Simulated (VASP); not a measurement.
# Zr7InO16 (a cell with a defect) in VASP: electric field gradients with PBE

Aim: the electric field gradients of Zr7InO16 (a cell with a defect) with PBE.

Everything below comes from runs of VASP 6.6.1. Logs are shortened: lines on timing, memory, paths and dates and some standing lists are left out, and cuts for length are marked.

## 1. The cell of the first run

The cell holds a defect, 24 atoms: a = 7.170 Å, b = 7.170 Å, c = 7.170 Å, α = 60.00°, β = 60.00°, γ = 60.00°.

## 2. Electric field gradients, PBE, collinear spin

Input file INCAR:

```
  PREC = Accurate
  ENCUT = 520
  EDIFF = 1E-8
  ISMEAR = -1
  SIGMA = 0.01
  LREAL = False
  LASPH = True
  NELM = 200
  ALGO = Normal
  ISIF = 2
  LWAVE = False
  LCHARG = False
  ISPIN = 2
  MAGMOM = 1 0 0 0 0 0 0 0 0 0 0 0 0 0 0 0 0 0 0 0 0 0 0 0
  LORBIT = 11
  LMAXMIX = 4
  GGA = PE
  LEFG = True
  NBANDS = 118
  GGA_COMPAT = False
  KPAR = 4
```

Input file KPOINTS:

```
Automatic mesh
0
Gamma
  3 3 3
```

Input file POSCAR:

```
Zr7InO16
1.0
    0.0000000000      5.0700000000      5.0700000000
    5.0700000000      0.0000000000      5.0700000000
    5.0700000000      5.0700000000      0.0000000000
In Zr O
1 7 16
Direct
    0.0000000000      0.0000000000      0.0007923290
    0.0000000000      0.0000000000      0.5007277525
    0.0000315581      0.4999929070      0.0007088545
   -0.0000315581      0.5000070930      0.5007333196
    0.4999929070      0.0000315581      0.0007088545
    0.5000070930     -0.0000315581      0.5007333196
    0.5000000000      0.5000000000      0.0006777121
    0.5000000000      0.5000000000      0.5006351584
    0.1280085807      0.1280085807      0.1287052701
    0.1279993305      0.1279993305      0.6166931794
    0.1280040105      0.6159817474      0.1287013977
    0.1278203502      0.6240586628      0.6247331597
    0.6159817474      0.1280040105      0.1287013977
    0.6240586628      0.1278203502      0.6247331597
    0.6240548928      0.6240548928      0.1285062364
    0.6240667946      0.6240667946      0.6247413073
    0.3759451072      0.3759451072      0.3766160220
    0.3759332054      0.3759332054      0.8728748966
    0.3759413372      0.8721796498      0.3766121726
    0.3840182526      0.8719959895      0.8726871556
    0.8721796498      0.3759413372      0.3766121726
    0.8719959895      0.3840182526      0.8726871556
    0.8719914193      0.8719914193      0.3847224316
    0.8720006695      0.8720006695      0.8726918403
```

Potentials or basis: VASP PAW PBE potentials, release 64 (In_d, Zr_sv, O).

On the command line:

```console
cat potpaw_PBE.64/In_d/POTCAR potpaw_PBE.64/Zr_sv/POTCAR potpaw_PBE.64/O/POTCAR > POTCAR
mpirun -np 4 vasp_std > vasp.out
```

OUTCAR:

```text
PREC = Accurate
   ENCUT = 520
   EDIFF = 1E-8
   ISMEAR = -1
   LREAL = False
   LASPH = True
   NELM = 200
   ISIF = 2
   ISPIN = 2
   LORBIT = 11
   GGA = PE

 ion  position               nearest neighbor table
   1  0.000  0.000  0.001-   9 2.25  23 2.25  13 2.25  20 2.25  22 2.25  11 2.25  10 2.25  24 2.25
                             2 3.58   3 3.58   5 3.58   4 3.58   6 3.58   7 3.59   7 3.59   4 3.59
   2  0.000  0.000  0.501-  24 2.18  10 2.18  23 2.18   9 2.18  12 2.20  14 2.20  19 2.20  21 2.20
                             1 3.58   3 3.58   5 3.58   4 3.58   6 3.58   8 3.59   8 3.59   4 3.59
   3  0.000  0.500  0.001-  11 2.18   9 2.18  24 2.18  22 2.18  18 2.20  21 2.20  12 2.20  15 2.20
                             7 3.58   5 3.58   1 3.58   8 3.58   2 3.58   4 3.59   4 3.59   2 3.59
   4  1.000  0.500  0.501-  22 2.18  23 2.18  10 2.18  11 2.18  16 2.20  12 2.20  21 2.20  17 2.20
                             7 3.58   6 3.58   1 3.58   8 3.58   2 3.58   3 3.59   3 3.59   2 3.59
   5  0.500  0.000  0.001-  13 2.18   9 2.18  24 2.18  20 2.18  18 2.20  19 2.20  14 2.20  15 2.20
                             7 3.58   3 3.58   1 3.58   8 3.58   2 3.58   6 3.59   6 3.59   2 3.59
   6  0.500  1.000  0.501-  20 2.18  23 2.18  10 2.18  13 2.18  16 2.20  14 2.20  19 2.20  17 2.20
                             7 3.58   4 3.58   1 3.58   8 3.58   2 3.58   5 3.59   5 3.59   2 3.59
   7  0.500  0.500  0.001-  11 2.18  13 2.18  20 2.18  22 2.18  18 2.20  16 2.20  15 2.20  17 2.20
                             4 3.58   6 3.58   5 3.58   3 3.58   8 3.58   1 3.59   1 3.59   8 3.59
   8  0.500  0.500  0.501-  17 2.18  15 2.18  19 2.18  21 2.18  12 2.18  14 2.18  16 2.18  18 2.18
                             7 3.58   6 3.58   4 3.58   5 3.58   3 3.58   2 3.59   2 3.59   5 3.59
   9  0.128  0.128  0.129-   3 2.18   5 2.18   2 2.18   1 2.25
  10  0.128  0.128  0.617-   2 2.18   4 2.18   6 2.18   1 2.25
  11  0.128  0.616  0.129-   3 2.18   7 2.18   4 2.18   1 2.25
  12  0.128  0.624  0.625-   8 2.18   4 2.20   2 2.20   3 2.20
  13  0.616  0.128  0.129-   5 2.18   7 2.18   6 2.18   1 2.25
  14  0.624  0.128  0.625-   8 2.18   6 2.20   2 2.20   5 2.20
[... 8 lines left out ...]
  23  0.872  0.872  0.385-   4 2.18   6 2.18   2 2.18   1 2.25
  24  0.872  0.872  0.873-   2 2.18   3 2.18   5 2.18   1 2.25

  LATTYP: Found a face centered cubic cell.
 ALAT       =    10.1400000000

  Lattice vectors:

 A1 = (   0.0000000000,   5.0700000000,   5.0700000000)
 A2 = (   5.0700000000,   0.0000000000,   5.0700000000)
 A3 = (   5.0700000000,   5.0700000000,   0.0000000000)

Analysis of symmetry for initial positions (statically):
=====================================================================
 Subroutine PRICEL returns:
 Original cell was already a primitive cell.

 Routine SETGRP: Setting up the symmetry group for a
 face centered cubic supercell.

 Subroutine GETGRP returns: Found  4 space group operations
 (whereof  4 operations were pure point group operations)
 out of a pool of 48 trial point group operations.

The static configuration has the point symmetry C_2v.

Analysis of symmetry for dynamics (positions and initial velocities):
=====================================================================
 Subroutine PRICEL returns:
 Original cell was already a primitive cell.

 Routine SETGRP: Setting up the symmetry group for a
 face centered cubic supercell.

 Subroutine GETGRP returns: Found  4 space group operations
 (whereof  4 operations were pure point group operations)
 out of a pool of 48 trial point group operations.

The dynamic configuration has the point symmetry C_2v.

Analysis of structural, dynamic, and magnetic symmetry:
=====================================================================
 Subroutine PRICEL returns:
 Original cell was already a primitive cell.

 Routine SETGRP: Setting up the symmetry group for a
 face centered cubic supercell.

 Subroutine GETGRP returns: Found  4 space group operations
 (whereof  4 operations were pure point group operations)
 out of a pool of 48 trial point group operations.

The overall configuration has the point symmetry C_2v.

 Subroutine INISYM returns: Found  4 space group operations
 (whereof  4 operations are pure point group operations),
 and found     1 'primitive' translations

----------------------------------------------------------------------------------------

                                     Primitive cell

  volume of cell :     260.6477

[... 172 lines left out ...]
 spin component 1

 k-point     1 :       0.0000    0.0000    0.0000
  band No.  band energies     occupation
      1     -40.6975      1.00000
      2     -40.6573      1.00000
      3     -40.6573      1.00000
      4     -40.6573      1.00000
      5     -40.6405      1.00000
      6     -40.6405      1.00000
[... 877 lines left out ...]
    107      11.7042      0.00000
    108      11.7870      0.00000
 Fermi energy:         7.0635714866

 spin component 2

 k-point     1 :       0.0000    0.0000    0.0000
  band No.  band energies     occupation
      1     -40.6975      1.00000
      2     -40.6573      1.00000
      3     -40.6573      1.00000
      4     -40.6573      1.00000
      5     -40.6405      1.00000
      6     -40.6405      1.00000
[... 877 lines left out ...]
    107      11.7042      0.00000
    108      11.7870      0.00000
 [bands above 108 left out]

------------------------ aborting loop because EDIFF is reached ----------------------------------------

  FORCE on cell =-STRESS in cart. coord.  units (eV):
  Direction    XX          YY          ZZ          XY          YZ          ZX
  --------------------------------------------------------------------------------------
  -------------------------------------------------------------------------------------
  Total       16.7481128     16.7481128     16.7480833      0.0009034      0.0000000      0.0000000
  in kB      102.9491076    102.9491076    102.9489261      0.0055531      0.0000000      0.0000000
  external PRESSURE =     102.9490471 kB  Pullay stress =       0.0000000 kB

 VOLUME and BASIS-vectors are now :
 -----------------------------------------------------------------------------
  energy-cutoff  :      520.00
  volume of cell :      260.65
      direct lattice vectors                 reciprocal lattice vectors
     0.000000000  5.070000000  5.070000000    -0.098619329  0.098619329  0.098619329
     5.070000000  0.000000000  5.070000000     0.098619329 -0.098619329  0.098619329
     5.070000000  5.070000000  0.000000000     0.098619329  0.098619329 -0.098619329

 POSITION                                       TOTAL-FORCE (eV/Angst)
 -----------------------------------------------------------------------------------
      0.00402      0.00402      0.00000        -0.004621     -0.004621      0.000000
      2.53869      2.53869      0.00000         0.000287      0.000287      0.000000
      2.53856      0.00375      2.53512         0.000570     -0.002407     -0.000220
      5.07375      7.60856      7.60488        -0.002407      0.000570      0.000220
      0.00375      2.53856      2.53512        -0.002407      0.000570     -0.000220
      7.60856      5.07375      7.60488         0.000570     -0.002407      0.000220
[... 16 lines left out ...]
      6.37154      6.37154      8.84199         0.003861      0.003861     -0.003727
      8.84559      8.84559      8.84209        -0.003364     -0.003364     -0.003920
 -----------------------------------------------------------------------------------
    total drift:                                0.000469      0.000469      0.000006

  FREE ENERGIE OF THE ION-ELECTRON SYSTEM (eV)
  ---------------------------------------------------
  free  energy   TOTEN  =      -214.5522307113 eV

  energy  without entropy=     -214.5497181713  energy(sigma->0) =     -214.55097444

 Electric field gradients (V/A^2)
---------------------------------------------------------------------
 ion       V_xx      V_yy      V_zz      V_xy      V_xz      V_yz
---------------------------------------------------------------------
   1       0.000     0.000    -0.000    -0.011     0.001     0.001
   2       3.029     3.029    -6.059   -19.487     0.000     0.000
   3       3.031    -6.063     3.032    -0.007   -19.472    -0.008
   4      -6.063     3.032     3.032    -0.007     0.008    19.471
   5      -6.063     3.031     3.032    -0.007    -0.008   -19.472
   6       3.032    -6.063     3.032    -0.007    19.471     0.008
[... 16 lines left out ...]
  23      -0.002    -0.002     0.003     6.228    -6.216    -6.216
  24       0.002     0.002    -0.004     6.200     6.210     6.210
---------------------------------------------------------------------

 Electric field gradients after diagonalization (V/A^2)
 (convention: |V_zz| > |V_xx| > |V_yy|)
----------------------------------------------------------------------
 ion       V_xx      V_yy      V_zz     asymmetry (V_yy - V_xx)/ V_zz
----------------------------------------------------------------------
   1      -0.011    -0.000     0.011       0.990
   2     -16.457    -6.059    22.516       0.462
   3     -16.440    -6.063    22.504       0.461
   4     -16.439    -6.063    22.503       0.461
   5     -16.440    -6.063    22.504       0.461
   6     -16.439    -6.063    22.503       0.461
[... 16 lines left out ...]
  23      -6.230    -6.211    12.441       0.002
  24      -6.215    -6.198    12.413       0.001
----------------------------------------------------------------------

           NMR quadrupolar parameters

 Cq : quadrupolar parameter    Cq=e*Q*V_zz/h
 eta: asymmetry parameters     (V_yy - V_xx)/ V_zz
 Q  : nuclear electric quadrupole moment in mb (millibarn)
----------------------------------------------------------------------
 ion       Cq(MHz)       eta       Q (mb)
----------------------------------------------------------------------
   1       0.000       0.990       1.000
   2       0.054       0.462       1.000
   3       0.054       0.461       1.000
   4       0.054       0.461       1.000
   5       0.054       0.461       1.000
   6       0.054       0.461       1.000
[... 16 lines left out ...]
  23       0.030       0.002       1.000
  24       0.030       0.001       1.000
----------------------------------------------------------------------

 total charge

# of ion       s       p       d       tot
------------------------------------------
    1        0.583   0.593  10.075  11.250
    2        2.173   6.059   1.333   9.566
    3        2.173   6.059   1.333   9.566
    4        2.173   6.059   1.333   9.566
    5        2.173   6.059   1.333   9.566
    6        2.173   6.059   1.333   9.566
[... 16 lines left out ...]
   23        1.570   3.518   0.000   5.088
   24        1.570   3.517   0.000   5.087
--------------------------------------------------
tot         40.903  99.418  19.433 159.753

 magnetization (x)

# of ion       s       p       d       tot
------------------------------------------
    1        0.000  -0.000   0.000   0.000
    2       -0.000  -0.000  -0.000  -0.000
    3       -0.000  -0.000  -0.000  -0.000
    4       -0.000  -0.000  -0.000  -0.000
    5       -0.000  -0.000  -0.000  -0.000
    6       -0.000  -0.000  -0.000  -0.000
[... 16 lines left out ...]
   23       -0.000   0.000   0.000   0.000
   24       -0.000   0.000   0.000   0.000
--------------------------------------------------
tot         -0.000   0.000  -0.000   0.000
```

Wall time 6.1 min (4 MPI ranks of AMD EPYC 7R13 (Zen 3), shared host); peak memory 0.74 GiB.

Results:

```yaml
Free_energy: -214.5522 eV
Pressure: 10.3 GPa
Largest_force: 0.007 eV/Å
Net_moment: 0.00 μB per cell
Largest_electric_field_gradient_by_atom: In -0.0; Zr +22.5, -0.0 (each value once); O +12.4, -1.1 (each value once) V/Å²
Valence_electrons_inside_the_program's_atomic_spheres: In 11.25; Zr 9.57, 9.60 (each value once); O 5.09, 5.10 (each value once)
```

Forces on the atoms (eV/Å):
```
In  -0.005 -0.005  0.000
Zr   0.000  0.000  0.000
Zr   0.001 -0.002  0.000
Zr  -0.002  0.001  0.000
Zr  -0.002  0.001  0.000
Zr   0.001 -0.002  0.000
Zr   0.001  0.001  0.000
Zr   0.001  0.001  0.000
O    0.004  0.004  0.004
O   -0.003 -0.003  0.004
O   -0.003  0.004 -0.003
O    0.002  0.001  0.000
O    0.004 -0.003 -0.003
O    0.001  0.002  0.000
O    0.000  0.000  0.002
O    0.000  0.000 -0.001
O    0.000  0.000 -0.002
O    0.000  0.000  0.001
O    0.002  0.001  0.000
O   -0.003  0.004  0.003
O    0.001  0.002  0.000
O    0.004 -0.003  0.003
O    0.004  0.004 -0.004
O   -0.003 -0.003 -0.004
```

Electric field gradients, principal values (V/Å²):
```tsv
atom	least	middle	greatest (by size)
1 In	0.000	-0.011	0.011
2 Zr	-6.059	-16.457	22.516
3 Zr	-6.063	-16.440	22.504
4 Zr	-6.063	-16.439	22.503
5 Zr	-6.063	-16.440	22.504
6 Zr	-6.063	-16.439	22.503
7 Zr	-6.068	-16.421	22.489
8 Zr	0.000	-0.018	0.018
9 O	-6.215	-6.229	12.444
10 O	-6.198	-6.212	12.410
11 O	-6.201	-6.224	12.425
12 O	0.542	0.555	-1.097
13 O	-6.201	-6.224	12.425
14 O	0.542	0.555	-1.097
15 O	0.550	0.560	-1.110
16 O	0.535	0.539	-1.075
17 O	0.550	0.553	-1.104
18 O	0.540	0.541	-1.081
19 O	0.547	0.550	-1.097
20 O	-6.197	-6.228	12.425
21 O	0.547	0.550	-1.097
22 O	-6.197	-6.228	12.425
23 O	-6.211	-6.230	12.441
24 O	-6.198	-6.215	12.413
```

Caveat: without QUAD_EFG the Cq values of the log hold for a quadrupole moment of 1 mb, not for the nuclei.
